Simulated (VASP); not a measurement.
# TiGaPd (P6_3/mmc) in VASP: a series of runs

Runs on TiGaPd. Level: r2SCAN+D4. Tasks: single point.

All numbers are computed with VASP 6.6.1; they aren't measurements. Logs are shortened: lines on timing, memory, paths and dates and some standing lists are left out, and cuts for length are marked.

**1. The cell of the first run**

It takes space group P6_3/mmc (No. 194, hexagonal). The conventional cell has a = 4.289 Å, b = 4.289 Å, c = 5.236 Å, α = 90.00°, β = 90.00°, γ = 120.00°. Within 3.5 Å of Ti (site symmetry -3m) lie 2 Ti at 2.62 Å and 6 Ga at 2.80 Å and 6 Pd at 2.80 Å. Ga (site symmetry -6m2) has 5 Pd at 2.48 to 2.62 Å and 6 Ti at 2.80 Å within 3.3 Å. Pd (site symmetry -6m2) has 5 Ga at 2.48 to 2.62 Å and 6 Ti at 2.80 Å within 3.3 Å.

**2. Single point, r2SCAN+D4**

The input, POSCAR:

```
TiGaPd
1.0
    4.2893785737      0.0000000000      0.0000000000
   -2.1446892820      3.7147108106      0.0000000000
    0.0000000000      0.0000000000      5.2356249872
Ti Ga Pd
2 2 2
Direct
    0.0000000000      0.0000000000      0.0000000000
    0.0000000000      0.0000000000      0.5000000000
    0.3333333333      0.6666666667      0.7500000000
    0.6666666667      0.3333333333      0.2500000000
    0.3333333333      0.6666666667      0.2500000000
    0.6666666667      0.3333333333      0.7500000000
```

The input, INCAR.step1:

```
SYSTEM = TiGaPd
PREC     = Accurate       ! precision mode
ENCUT    = 520            ! plane-wave cutoff, eV
ISMEAR   = 1              ! smearing method
SIGMA    = 0.1            ! smearing width, eV
LREAL    = .False.        ! projectors in reciprocal space
LASPH    = .True.         ! aspherical terms in the spheres
NELM     = 60             ! most SCF steps
NBANDS   = 44             ! bands
GGA      = PE             ! functional
ALGO     = Normal         ! electronic algorithm
EDIFF    = 1E-4           ! SCF threshold, eV
LWAVE    = .True.         ! write WAVECAR
LCHARG   = .False.        ! write CHGCAR
```

The input, INCAR.step2:

```
SYSTEM = TiGaPd
PREC     = Accurate       ! precision mode
ENCUT    = 520            ! plane-wave cutoff, eV
EDIFF    = 1E-6           ! SCF threshold, eV
ISMEAR   = 1              ! smearing method
SIGMA    = 0.1            ! smearing width, eV
LREAL    = .False.        ! projectors in reciprocal space
LASPH    = .True.         ! aspherical terms in the spheres
NELM     = 60             ! most SCF steps
ALGO     = Normal         ! electronic algorithm
ISIF     = 2              ! what is computed and relaxed
LWAVE    = .False.        ! write WAVECAR
LCHARG   = .False.        ! write CHGCAR
METAGGA  = R2SCAN         ! meta-GGA
LMIXTAU  = .True.       
IVDW     = 13             ! dispersion correction
VDW_S6   = 1.0          
VDW_S8   = 0.6018749    
VDW_A1   = 0.51559235   
VDW_A2   = 5.77342911   
NBANDS   = 44             ! bands
ISTART   = 1
```

The input, KPOINTS:

```
Automatic mesh
0
Gamma
  6 6 5
  0 0 0
```

Potentials or basis: VASP PAW PBE potentials, release 64 (Ti_sv, Ga_d, Pd).

The run is started by

```sh
cat potpaw_PBE.64/Ti_sv/POTCAR potpaw_PBE.64/Ga_d/POTCAR potpaw_PBE.64/Pd/POTCAR > POTCAR
cp INCAR.step1 INCAR
mpirun -np 1 vasp_std > vasp.out
cp INCAR.step2 INCAR
mpirun -np 1 vasp_std > vasp.out
```

OUTCAR:

```text
SYSTEM = TiGaPd
   PREC = Accurate
   ENCUT = 520
   EDIFF = 1E-6
   ISMEAR = 1
   LREAL = .False.
   LASPH = .True.
   NELM = 60
   ISIF = 2
   METAGGA = R2SCAN
   IVDW = 13
   ISTART = 1

 ion  position               nearest neighbor table
   1  0.000  0.000  0.000-   2 2.62   2 2.62   4 2.80   5 2.80   6 2.80   3 2.80   3 2.80   5 2.80
                             4 2.80   6 2.80   4 2.80   6 2.80   3 2.80   5 2.80
   2  0.000  0.000  0.500-   1 2.62   1 2.62   4 2.80   5 2.80   6 2.80   3 2.80   3 2.80   5 2.80
                             4 2.80   6 2.80   4 2.80   6 2.80   3 2.80   5 2.80
   3  0.333  0.667  0.750-   6 2.48   6 2.48   6 2.48   5 2.62   5 2.62   1 2.80   2 2.80   2 2.80
                             1 2.80   2 2.80   1 2.80
   4  0.667  0.333  0.250-   5 2.48   5 2.48   5 2.48   6 2.62   6 2.62   1 2.80   2 2.80   1 2.80
                             2 2.80   1 2.80   2 2.80
   5  0.333  0.667  0.250-   4 2.48   4 2.48   4 2.48   3 2.62   3 2.62   1 2.80   2 2.80   2 2.80
                             1 2.80   2 2.80   1 2.80
   6  0.667  0.333  0.750-   3 2.48   3 2.48   3 2.48   4 2.62   4 2.62   1 2.80   2 2.80   1 2.80
                             2 2.80   1 2.80   2 2.80

  LATTYP: Found a hexagonal cell.
 ALAT       =     4.2893785737
 C/A-ratio  =     1.2206022148

  Lattice vectors:

 A1 = (   4.2893785737,   0.0000000000,   0.0000000000)
 A2 = (  -2.1446892820,   3.7147108106,   0.0000000000)
 A3 = (   0.0000000000,   0.0000000000,   5.2356249872)

Analysis of symmetry for initial positions (statically):
=====================================================================
 Subroutine PRICEL returns:
 Original cell was already a primitive cell.

 Routine SETGRP: Setting up the symmetry group for a
 hexagonal supercell.

 Subroutine GETGRP returns: Found 24 space group operations
 (whereof 12 operations were pure point group operations)
 out of a pool of 24 trial point group operations.

The static configuration has the point symmetry D_3d.
 The point group associated with its full space group is D_6h.

Analysis of symmetry for dynamics (positions and initial velocities):
=====================================================================
 Subroutine PRICEL returns:
 Original cell was already a primitive cell.

 Routine SETGRP: Setting up the symmetry group for a
 hexagonal supercell.

 Subroutine GETGRP returns: Found 24 space group operations
 (whereof 12 operations were pure point group operations)
 out of a pool of 24 trial point group operations.

The dynamic configuration has the point symmetry D_3d.
 The point group associated with its full space group is D_6h.

 Subroutine INISYM returns: Found 24 space group operations
 (whereof 12 operations are pure point group operations),
 and found     1 'primitive' translations

----------------------------------------------------------------------------------------

                                     Primitive cell

  volume of cell :      83.4234

  direct lattice vectors                    reciprocal lattice vectors
     4.289378574  0.000000000  0.000000000     0.233134004  0.134599979  0.000000000
    -2.144689282  3.714710811  0.000000000     0.000000000  0.269199960  0.000000000
     0.000000000  0.000000000  5.235624987     0.000000000  0.000000000  0.190999165

  length of vectors
     4.289378574  4.289378571  5.235624987     0.269199959  0.269199960  0.190999165

  position of ions in fractional coordinates (direct lattice)
     0.000000000  0.000000000  0.000000000
     0.000000000  0.000000000  0.500000000
     0.333333333  0.666666667  0.750000000
     0.666666667  0.333333333  0.250000000
     0.333333333  0.666666667  0.250000000
     0.666666667  0.333333333  0.750000000

  ion indices of the primitive-cell ions
   primitive index   ion index
                 1           1
                 2           2
                 3           3
                 4           4
                 5           5
                 6           6

[... 53 lines left out ...]

 E-fermi :  10.5604     XC(G=0): -14.1423

 val. band max:       10.5503198623   @ k =   0.3333   0.1667   0.2000
 cond. band min:      10.5682480933   @ k =   0.3333   0.0000   0.4000
 fundamental gap:      0.0179282311
 Fermi energy:        10.5604059330

 k-point     1 :       0.0000    0.0000    0.0000
  band No.  band energies     occupation
      1     -48.8938      2.00000
      2     -48.7571      2.00000
      3     -24.4016      2.00000
      4     -24.2155      2.00000
      5     -24.2154      2.00000
      6     -24.0982      2.00000
[... 36 lines left out ...]
     43      15.2050      0.00000
     44      15.2050      0.00000

 k-point     2 :       0.1667   -0.0000    0.0000
  band No.  band energies     occupation
      1     -48.8936      2.00000
      2     -48.7571      2.00000
      3     -24.4006      2.00000
      4     -24.2189      2.00000
      5     -24.2157      2.00000
      6     -24.0998      2.00000
[... 36 lines left out ...]
     43      14.5202      0.00000
     44      14.9128      0.00000

 k-point     3 :       0.3333    0.0000    0.0000
  band No.  band energies     occupation
      1     -48.8931      2.00000
      2     -48.7570      2.00000
      3     -24.3984      2.00000
      4     -24.2256      2.00000
      5     -24.2162      2.00000
      6     -24.1031      2.00000
[... 36 lines left out ...]
     43      13.8788      0.00000
     44      14.4462      0.00000

 k-point     4 :       0.5000    0.0000    0.0000
  band No.  band energies     occupation
      1     -48.8929      2.00000
      2     -48.7570      2.00000
      3     -24.3973      2.00000
      4     -24.2290      2.00000
      5     -24.2164      2.00000
      6     -24.1047      2.00000
[... 741 lines left out ...]
     43      13.9167      0.00000
     44      14.0373      0.00000

 k-point    20 :       0.3333    0.1667    0.4000
  band No.  band energies     occupation
      1     -48.8464      2.00000
      2     -48.8044      2.00000
      3     -24.1848      2.00000
      4     -24.1786      2.00000
      5     -24.1468      2.00000
      6     -24.1425      2.00000
[... 36 lines left out ...]
     43      13.6235      0.00000
     44      13.9905      0.00000

 k-point    21 :       0.3333    0.3333    0.4000
  band No.  band energies     occupation
      1     -48.8464      2.00000
      2     -48.8044      2.00000
      3     -24.1825      2.00000
      4     -24.1825      2.00000
      5     -24.1453      2.00000
      6     -24.1453      2.00000
[... 36 lines left out ...]
     43      13.3333      0.00000
     44      13.3333      0.00000

------------------------ aborting loop because EDIFF is reached ----------------------------------------

  DFT-D4 for vdW energy calculation

  Edisp (eV):   -0.89730

  FORCE on cell =-STRESS in cart. coord.  units (eV):
  Direction    XX          YY          ZZ          XY          YZ          ZX
  --------------------------------------------------------------------------------------
  -------------------------------------------------------------------------------------
  Total       8.18949     8.18949     5.85264     0.00000     0.00000     0.00000
  in kB     157.28220   157.28220   112.40208     0.00000     0.00000     0.00000
  external pressure =      142.32 kB  Pullay stress =        0.00 kB

 VOLUME and BASIS-vectors are now :
 -----------------------------------------------------------------------------
  energy-cutoff  :      520.00
  volume of cell :       83.42
      direct lattice vectors                 reciprocal lattice vectors
     4.289378574  0.000000000  0.000000000     0.233134004  0.134599979  0.000000000
    -2.144689282  3.714710811  0.000000000     0.000000000  0.269199960  0.000000000
     0.000000000  0.000000000  5.235624987     0.000000000  0.000000000  0.190999165

 POSITION                                       TOTAL-FORCE (eV/Angst)
 -----------------------------------------------------------------------------------
      0.00000      0.00000      0.00000         0.000000      0.000000      0.000000
      0.00000      0.00000      2.61781         0.000000      0.000000      0.000000
      0.00000      2.47647      3.92672        -0.000000     -0.000000      0.000000
      2.14469      1.23824      1.30891         0.000000      0.000000     -0.000000
      0.00000      2.47647      1.30891         0.000000     -0.000000      0.000000
      2.14469      1.23824      3.92672        -0.000000      0.000000      0.000000
 -----------------------------------------------------------------------------------
    total drift:                               -0.000000      0.000000     -0.000000

  FREE ENERGIE OF THE ION-ELECTRON SYSTEM (eV)
  ---------------------------------------------------
  free  energy   TOTEN  =       -99.3123547444 eV

  energy  without entropy=      -99.3068653753  energy(sigma->0) =      -99.31052495
```

It took 7 min on 1 thread of Oxide Virtual Turin-like, shared host; peak memory 0.21 GiB.

What came out:

```
Free energy                : -99.3124 eV
Pressure                   : 14.2 GPa
Band gap on the k mesh     : zero (band 35 reaches 11.13 eV, above the bottom of band 36 at 9.77 eV)
Dispersion energy per atom : -0.150 eV
```

Stress tensor (GPa, compression positive):
```
15.73  0.00  0.00
 0.00 15.73  0.00
 0.00  0.00 11.24
```

Levels at points of the mesh, in eV from the Fermi level:
```
           k point  band 31  band 32  band 33  band 34  band 35  band 36  band 37  band 38  band 39  band 40
(0.00, 0.00, 0.00)    -1.88    -1.88    -0.92    -0.92     0.31     0.31     1.81     1.81     2.81     2.81
(0.50, 0.00, 0.00)    -2.24    -2.09    -1.76    -0.82    -0.72    -0.71    -0.68     0.92     0.97     1.59
```

Caveat: the PAW data sets were made with another functional, which shifts forces and pressure a little; pairwise dispersion overbinds metals, which lowers pressure and volume.

**3. Single point, r2SCAN+D4**

This run uses another cell than the first one, of 14.31 Å³/atom, 1.029 times its volume.

POSCAR: that of step 2 with these lines changed.

```diff
@@ -2,5 +2,5 @@
 1.0
-    4.2893785737      0.0000000000      0.0000000000
-   -2.1446892820      3.7147108106      0.0000000000
-    0.0000000000      0.0000000000      5.2356249872
+    4.3304277528      0.0000000000      0.0000000000
+   -2.1652138715      3.7502604425      0.0000000000
+    0.0000000000      0.0000000000      5.2857297061
 Ti Ga Pd
```

The input, INCAR.step1:

```
PREC = Accurate ; ENCUT = 520
ISMEAR = 1 ; SIGMA = 0.1
LREAL = False ; LASPH = True
NELM = 80 ; NBANDS = 44
GGA = PE ; ALGO = Normal
EDIFF = 1E-4 ; LWAVE = True
LCHARG = False
```

The input, INCAR.step2:

```
PREC = Accurate ; ENCUT = 520
EDIFF = 1E-7 ; ISMEAR = 1
SIGMA = 0.1 ; LREAL = False
LASPH = True ; NELM = 80
ALGO = Normal ; ISIF = 2
LWAVE = False ; LCHARG = False
METAGGA = R2SCAN ; LMIXTAU = True
IVDW = 13 ; VDW_S6 = 1.0
VDW_S8 = 0.6018749 ; VDW_A1 = 0.51559235
VDW_A2 = 5.77342911 ; NBANDS = 44
ISTART = 1
```

The input, KPOINTS:

```
Automatic mesh
0
Gamma
  6 6 5
```

Potentials or basis: VASP PAW PBE potentials, release 64 (Ti_sv, Ga_d, Pd).

The run is started by

```sh
cat potpaw_PBE.64/Ti_sv/POTCAR potpaw_PBE.64/Ga_d/POTCAR potpaw_PBE.64/Pd/POTCAR > POTCAR
cp INCAR.step1 INCAR
mpirun -np 1 vasp_std > vasp.out
cp INCAR.step2 INCAR
mpirun -np 1 vasp_std > vasp.out
```

It took 9.4 min on 1 thread of Oxide Virtual Turin-like, shared host; peak memory 0.22 GiB.

Results (log left out):

| Item | Value |
| --- | --- |
| Free energy | -99.4814 eV |
| Pressure | 8.2 GPa |
| Band gap on the k mesh | zero (band 35 reaches 10.71 eV, above the bottom of band 36 at 9.40 eV) |
| Dispersion energy per atom | -0.146 eV |

Stress tensor (GPa, compression positive):
```
9.27 0.00 0.00
0.00 9.27 0.00
0.00 0.00 6.19
```

Levels at points of the mesh, in eV from the Fermi level:
```csv
k point,band 31,band 32,band 33,band 34,band 35,band 36,band 37,band 38,band 39,band 40
"(0.00, 0.00, 0.00)",-1.80,-1.80,-0.95,-0.90,0.31,0.31,1.74,1.74,2.72,2.72
"(0.50, 0.00, 0.00)",-2.15,-2.04,-1.72,-0.79,-0.73,-0.68,-0.66,0.89,0.93,1.54
```

Caveat: the PAW data sets were made with another functional, which shifts forces and pressure a little; pairwise dispersion overbinds metals, which lowers pressure and volume.

**4. Single point, r2SCAN+D4**

This run uses another cell than the first one, of 14.71 Å³/atom, 1.058 times its volume.

POSCAR: that of step 3 with these lines changed.

```diff
@@ -2,5 +2,5 @@
 1.0
-    4.3304277528      0.0000000000      0.0000000000
-   -2.1652138715      3.7502604425      0.0000000000
-    0.0000000000      0.0000000000      5.2857297061
+    4.3707131151      0.0000000000      0.0000000000
+   -2.1853565526      3.7851485896      0.0000000000
+    0.0000000000      0.0000000000      5.3349021085
 Ti Ga Pd
```

The input, INCAR.step1:

```
ALGO = Normal
EDIFF = 1E-4
ENCUT = 520
GGA = PE
ISMEAR = 1
LASPH = True
LCHARG = False
LREAL = False
LWAVE = True
NBANDS = 44
NELM = 60
PREC = Accurate
SIGMA = 0.1
```

The input, INCAR.step2:

```
ALGO = Normal
EDIFF = 1E-6
ENCUT = 520
ISIF = 2
ISMEAR = 1
ISTART = 1
IVDW = 13
LASPH = True
LCHARG = False
LMIXTAU = True
LREAL = False
LWAVE = False
METAGGA = R2SCAN
NBANDS = 44
NELM = 60
PREC = Accurate
SIGMA = 0.1
VDW_A1 = 0.51559235
VDW_A2 = 5.77342911
VDW_S6 = 1.0
VDW_S8 = 0.6018749
```

The input, KPOINTS:

```
k-points
0
Gamma
  6 6 5
```

The run is started by

```sh
cat potpaw_PBE.64/Ti_sv/POTCAR potpaw_PBE.64/Ga_d/POTCAR potpaw_PBE.64/Pd/POTCAR > POTCAR
cp INCAR.step1 INCAR
mpirun -np 1 vasp_std > vasp.out
cp INCAR.step2 INCAR
mpirun -np 1 vasp_std > vasp.out
```

Run time: 11 min. Hardware: 1 thread of Oxide Virtual Turin-like, shared host; peak memory 0.24 GiB.

It converged, with:

| Item | Value |
| --- | --- |
| Free energy | -99.5667 eV |
| Pressure | 3.1 GPa |
| Band gap on the k mesh | zero (band 35 reaches 10.30 eV, above the bottom of band 36 at 9.06 eV) |
| Dispersion energy per atom | -0.142 eV |

Stress tensor (GPa, compression positive):
```
3.77 0.00 0.00
0.00 3.77 0.00
0.00 0.00 1.81
```

Levels at points of the mesh, in eV from the Fermi level:
```
           k point  band 32  band 33  band 34  band 35  band 36  band 37  band 38  band 39
(0.00, 0.00, 0.00)    -1.73    -0.98    -0.88     0.30     0.30     1.68     1.68     2.64
(0.50, 0.00, 0.00)    -1.99    -1.69    -0.77    -0.76    -0.64    -0.63     0.87     0.90
```

Caveat: the PAW data sets were made with another functional, which shifts forces and pressure a little; pairwise dispersion overbinds metals, which lowers pressure and volume.

**5. Single point, r2SCAN+D4**

This run uses another cell than the first one, of 15.11 Å³/atom, 1.087 times its volume.

POSCAR: that of step 4 with these lines changed.

```diff
@@ -2,5 +2,5 @@
 1.0
-    4.3707131151      0.0000000000      0.0000000000
-   -2.1853565526      3.7851485896      0.0000000000
-    0.0000000000      0.0000000000      5.3349021085
+    4.4102692300      0.0000000000      0.0000000000
+   -2.2051346100      3.8194051900      0.0000000000
+    0.0000000000      0.0000000000      5.3831843900
 Ti Ga Pd
```

The input, INCAR.step1:

```
PREC = Accurate ; ENCUT = 520
ISMEAR = 1 ; SIGMA = 0.1
LREAL = F ; LASPH = T
NELM = 100 ; NBANDS = 44
GGA = PE ; ALGO = Normal
EDIFF = 1E-4 ; LWAVE = T
LCHARG = F
```

The input, INCAR.step2:

```
PREC = Accurate ; ENCUT = 520
EDIFF = 1E-6 ; ISMEAR = 1
SIGMA = 0.1 ; LREAL = F
LASPH = T ; NELM = 100
ALGO = Normal ; ISIF = 2
LWAVE = F ; LCHARG = F
METAGGA = R2SCAN ; LMIXTAU = T
IVDW = 13 ; VDW_S6 = 1.0
VDW_S8 = 0.6018749 ; VDW_A1 = 0.51559235
VDW_A2 = 5.77342911 ; NBANDS = 44
ISTART = 1
```

The input, KPOINTS:

```
Automatic mesh
0
Gamma
  6 6 5
```

The run is started by

```sh
cat potpaw_PBE.64/Ti_sv/POTCAR potpaw_PBE.64/Ga_d/POTCAR potpaw_PBE.64/Pd/POTCAR > POTCAR
cp INCAR.step1 INCAR
mpirun -np 1 vasp_std > vasp.out
cp INCAR.step2 INCAR
mpirun -np 1 vasp_std > vasp.out
```

It took 10 min on 1 thread of Oxide Virtual Turin-like, shared host; peak memory 0.24 GiB.

The run converged. Its results:

```yaml
Free_energy: -99.5802 eV
Pressure: -1.3 GPa
Band_gap_on_the_k_mesh: zero (band 35 reaches 9.92 eV, above the bottom of band 36 at 8.73 eV)
Dispersion_energy_per_atom: -0.139 eV
```

Stress tensor (GPa, compression positive):
```
-0.95  0.00  0.00
 0.00 -0.95  0.00
 0.00  0.00 -1.99
```

Levels at points of the mesh, in eV from the Fermi level:
| k point | band 32 | band 33 | band 34 | band 35 | band 36 | band 37 | band 38 | band 39 |
| --- | --- | --- | --- | --- | --- | --- | --- | --- |
| (0.00, 0.00, 0.00) | -1.66 | -1.01 | -0.86 | 0.29 | 0.29 | 1.62 | 1.62 | 2.56 |
| (0.50, 0.00, 0.00) | -1.94 | -1.65 | -0.78 | -0.74 | -0.61 | -0.61 | 0.84 | 0.86 |

Caveat: the PAW data sets were made with another functional, which shifts forces and pressure a little; pairwise dispersion overbinds metals, which lowers pressure and volume.

**6. Overview**

```tsv
cell	gap on the mesh (eV)	pressure (GPa)
a = 4.289, b = 4.289, c = 5.236 Å, angles 90.0, 90.0, 120.0°, 6 atoms	none	14.2
a = 4.330, b = 4.330, c = 5.286 Å, angles 90.0, 90.0, 120.0°, 6 atoms	none	8.2
a = 4.371, b = 4.371, c = 5.335 Å, angles 90.0, 90.0, 120.0°, 6 atoms	none	3.1
a = 4.410, b = 4.410, c = 5.383 Å, angles 90.0, 90.0, 120.0°, 6 atoms	none	-1.3
```

Alike in all rows: task single point; level r2SCAN+D4; potentials or basis VASP PAW PBE potentials, release 64 (Ti_sv, Ga_d, Pd); no spin polarisation; k mesh 6 × 6 × 5; cutoff (eV) 520; smearing methfessel-paxton 0.1 eV.

Caveats: the PAW data sets were made with another functional, which shifts forces and pressure a little; pairwise dispersion overbinds metals, which lowers pressure and volume.

Absolute energies hang on the potentials; compare differences alone.
